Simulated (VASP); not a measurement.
# CaF2 (Fluorite): input slips in a relaxation and what they do, part 2 of 2

Some relaxations of CaF2 (Fluorite) get a fault in the input on purpose. Which of them show, and how? The starting structure is a measured crystal structure from the Crystallography Open Database.

VASP 6.6.1.

Results so far: reference 13.31 Å³ an atom; a k mesh far too coarse 13.38 Å³ an atom; a smearing far too wide 13.32 Å³ an atom.

### 5. Relaxation with a cutoff far too low

Level of this step: PBEsol; plane waves and PAW (Ca_sv, F) (VASP).

A slip made on purpose: a cutoff far too low. Against step 2 the input has PREC = Normal and ENCUT = 220 (also changed: NELM).

The input, INCAR:

```
SYSTEM = CaF2
PREC = Normal
ENCUT = 220
EDIFF = 1E-06
NELM = 60
ISMEAR = 0
SIGMA = 0.03
LREAL = .FALSE.
ALGO = Normal
GGA = PS
NBANDS = 18
LORBIT = 11
LWAVE = .FALSE.
LCHARG = .FALSE.
KPAR = 2
IBRION = 2
NSW = 50
ISIF = 3
EDIFFG = -0.01
```

The input, POSCAR:

```
CaF2
1.0
    0.0000000000      2.7310000000      2.7310000000
    2.7310000000      0.0000000000      2.7310000000
    2.7310000000      2.7310000000      0.0000000000
Ca F
1 2
Direct
    0.0000000000      0.0000000000      0.0000000000
    0.7500000000      0.7500000000      0.7500000000
    0.2500000000      0.2500000000      0.2500000000
```

The input, KPOINTS:

```
Automatic mesh
0
Gamma
8 8 8
0 0 0
```

Potentials, in the order of the species: Ca_sv and F (PBE family, release 64).

Launch:

```
mpirun -np 2 vasp_std
```

Log:

```text
[... set-up lines as in an earlier step ...]
 entering main loop
       N       E                     dE             d eps       ncg     rms          rms(c)
DAV:   1     0.115973357639E+03    0.11597E+03   -0.86434E+03  1088   0.715E+02
DAV:   2    -0.148890218749E+02   -0.13086E+03   -0.12821E+03  1266   0.247E+02
DAV:   3    -0.188809702018E+02   -0.39919E+01   -0.39827E+01  1222   0.458E+01
DAV:   4    -0.189875105795E+02   -0.10654E+00   -0.10647E+00  1610   0.610E+00
[...]
DAV:  12    -0.178189574314E+02   -0.26971E-05   -0.76025E-06  1322   0.185E-02    0.633E-03
DAV:  13    -0.178189594840E+02   -0.20526E-05   -0.15481E-07   684   0.309E-03    0.622E-03
DAV:  14    -0.178189589744E+02    0.50962E-06   -0.45062E-08   546   0.141E-03
   1 F= -.17818959E+02 E0= -.17818959E+02  d E =-.178190E+02
[...]
N       E                     dE             d eps       ncg     rms          rms(c)
 -----------------------------------------------------------------------------
|                                                                             |
|     EEEEEEE  RRRRRR   RRRRRR   OOOOOOO  RRRRRR      ###     ###     ###     |
|     E        R     R  R     R  O     O  R     R     ###     ###     ###     |
|     E        R     R  R     R  O     O  R     R     ###     ###     ###     |
|     EEEEE    RRRRRR   RRRRRR   O     O  RRRRRR       #       #       #      |
|     E        R   R    R   R    O     O  R   R                               |
|     E        R    R   R    R   O     O  R    R      ###     ###     ###     |
|     EEEEEEE  R     R  R     R  OOOOOOO  R     R     ###     ###     ###     |
|                                                                             |
|     ERROR FEXCP: supplied Exchange-correletion table                        |
|      is too small, maximal index : 109525                                   |
|                                                                             |
|       ---->  I REFUSE TO CONTINUE WITH THIS SICK JOB ... BYE!!! <----       |
|                                                                             |
 -----------------------------------------------------------------------------

1
1
```

The job ended after 7.2 s (2 MPI ranks of AMD EPYC 7R43, shared host).

VASP stopped with this message: “ERROR FEXCP: supplied Exchange-correletion table is too small, maximal index : 109525”.

### 6. Relaxation with too few electronic steps

A slip made on purpose: too few electronic steps. Against step 2 the input has NELM = 4 (also changed: NSW).

The input, INCAR:

```
SYSTEM = CaF2
PREC = Accurate
ENCUT = 520
EDIFF = 1E-06
NELM = 4
ISMEAR = 0
SIGMA = 0.03
LREAL = .FALSE.
ALGO = Normal
GGA = PS
NBANDS = 18
LORBIT = 11
LWAVE = .FALSE.
LCHARG = .FALSE.
KPAR = 2
IBRION = 2
NSW = 30
ISIF = 3
EDIFFG = -0.01
```

POSCAR is that of step 5.

KPOINTS is that of step 5.

Launch:

```
mpirun -np 2 vasp_std
```

Log:

```text
[... set-up lines as in an earlier step ...]
 entering main loop
       N       E                     dE             d eps       ncg     rms          rms(c)
[... 4 cycles as in an earlier step ...]
 -----------------------------------------------------------------------------
|                                                                             |
|           W    W    AA    RRRRR   N    N  II  N    N   GGGG   !!!           |
|           W    W   A  A   R    R  NN   N  II  NN   N  G    G  !!!           |
|           W    W  A    A  R    R  N N  N  II  N N  N  G       !!!           |
|           W WW W  AAAAAA  RRRRR   N  N N  II  N  N N  G  GGG   !            |
|           WW  WW  A    A  R   R   N   NN  II  N   NN  G    G                |
|           W    W  A    A  R    R  N    N  II  N    N   GGGG   !!!           |
|                                                                             |
|     The electronic self-consistency was not achieved in the given           |
|     number of steps (NELM). The forces and other quantities evaluated       |
[...]
4 F= -.16854953E+02 E0= -.16854953E+02  d E =0.212552E+01
   5 F= -.17567888E+02 E0= -.17567888E+02  d E =0.141258E+01
   6 F= -.17790573E+02 E0= -.17790573E+02  d E =0.118990E+01
   7 F= -.17861441E+02 E0= -.17861441E+02  d E =0.111903E+01
   8 F= -.17884634E+02 E0= -.17884634E+02  d E =0.109584E+01
   9 F= -.17892604E+02 E0= -.17892604E+02  d E =0.108787E+01
  10 F= -.17895683E+02 E0= -.17895683E+02  d E =0.108479E+01
  11 F= -.17896993E+02 E0= -.17896993E+02  d E =0.108348E+01
  12 F= -.17897586E+02 E0= -.17897586E+02  d E =0.108288E+01
  13 F= -.17897870E+02 E0= -.17897870E+02  d E =0.108260E+01
  14 F= -.17898007E+02 E0= -.17898007E+02  d E =0.108246E+01
  15 F= -.17898075E+02 E0= -.17898075E+02  d E =0.108240E+01
  16 F= -.17898109E+02 E0= -.17898109E+02  d E =0.108236E+01
  17 F= -.17898126E+02 E0= -.17898126E+02  d E =0.108234E+01
  18 F= -.17898134E+02 E0= -.17898134E+02  d E =0.108234E+01
  19 F= -.17898138E+02 E0= -.17898138E+02  d E =0.108233E+01
  20 F= -.17901845E+02 E0= -.17901845E+02  d E =-.370683E-02
  21 F= -.17901804E+02 E0= -.17901804E+02  d E =-.366520E-02
  22 F= -.17902060E+02 E0= -.17902060E+02  d E =-.392163E-02
  23 F= -.17902125E+02 E0= -.17902125E+02  d E =-.398640E-02
[...]
reached required accuracy - stopping structural energy minimisation
```

Run time: 3 min. Hardware: 2 MPI ranks; peak memory 0.32 GiB.

From OUTCAR (step 6):

```text
  Total        0.0055388      0.0055388      0.0055388      0.0000000      0.0000000     -0.0000000
  in kB        0.2219801      0.2219801      0.2219801      0.0000000      0.0000000     -0.0000000
  external PRESSURE =       0.2219801 kB  Pullay stress =       0.0000000 kB

 POSITION                                       TOTAL-FORCE (eV/Angst)
 -----------------------------------------------------------------------------------
      0.00000      0.00000      0.00000         0.000000      0.000000      0.000000
      4.07086      4.07086      4.07086        -0.000000     -0.000000      0.000000
      1.35695      1.35695      1.35695         0.000000      0.000000     -0.000000
 -----------------------------------------------------------------------------------
    total drift:                                0.000000     -0.000000      0.000000

  FREE ENERGIE OF THE ION-ELECTRON SYSTEM (eV)
  ---------------------------------------------------
  free  energy   TOTEN  =       -17.9021248384 eV

  energy  without entropy=      -17.9021248384  energy(sigma->0) =      -17.90212484

[... 2 parts as in an earlier step ...]

[... 2 further parts left out ...]
[key lines of the parts left out:]
E-fermi :  -0.7315
```

Logs of long relaxations may skip ionic steps without a mark.

The search for the minimum reports success, but an electronic loop had used up its NELM cycles before it reached EDIFF, so the run counts as unconverged.

### 7. Comparison

```
                     run            ended  volume (Å³/atom)  change (%)  pressure left (GPa)  core minutes
               reference        converged            13.315           -                  0.1          1.17
 a k mesh far too coarse        converged            13.384        0.52                 0.06         0.253
 a smearing far too wide        converged            13.325        0.07                 0.06          1.43
    a cutoff far too low  stopped by VASP                 -           -                    -          0.24
too few electronic steps    not converged                 -           -                    -           5.9
```

Core minutes are wall time times ranks, summed over the relaxations behind a row (those for a bulk modulus apart), on shared hosts.

### 8. What came out

- volume of the reference: 13.31 Å³/atom
- volume against the reference, a k mesh far too coarse: +0.52 %
- volume against the reference, a smearing far too wide: +0.07 %
- run with a cutoff far too low: stopped by VASP
- run with too few electronic steps: not converged

In words: VASP stopped by itself in the run with a cutoff far too low. The run with too few electronic steps didn't converge. Finished, but with signs in the output that stand out against the reference: a smearing far too wide, with the volume changed by +0.1 % (signs: a large entropy term in the energy). Finished, and of the signs looked for here (warnings, stress, forces, entropy, moments, translations away from zero, imaginary modes) none stands out against the reference by the marks set here, though the cell is off: a k mesh far too coarse, with the volume changed by +0.5 %. Further runs on this material are not shown.

[Lines on the potential files, build, host, timing and source positions are cut from VASP's logs without a mark.]

[Logs are printed without paths, hosts, clocks, repeated set-up lines and the standing remarks that a program may print on its own settings, such as how far it seeks lower states.]

[Hosts, paths, dates, database ids (printed as entryN), source tags and the programs' standing remarks are cut or masked in the printed files.]
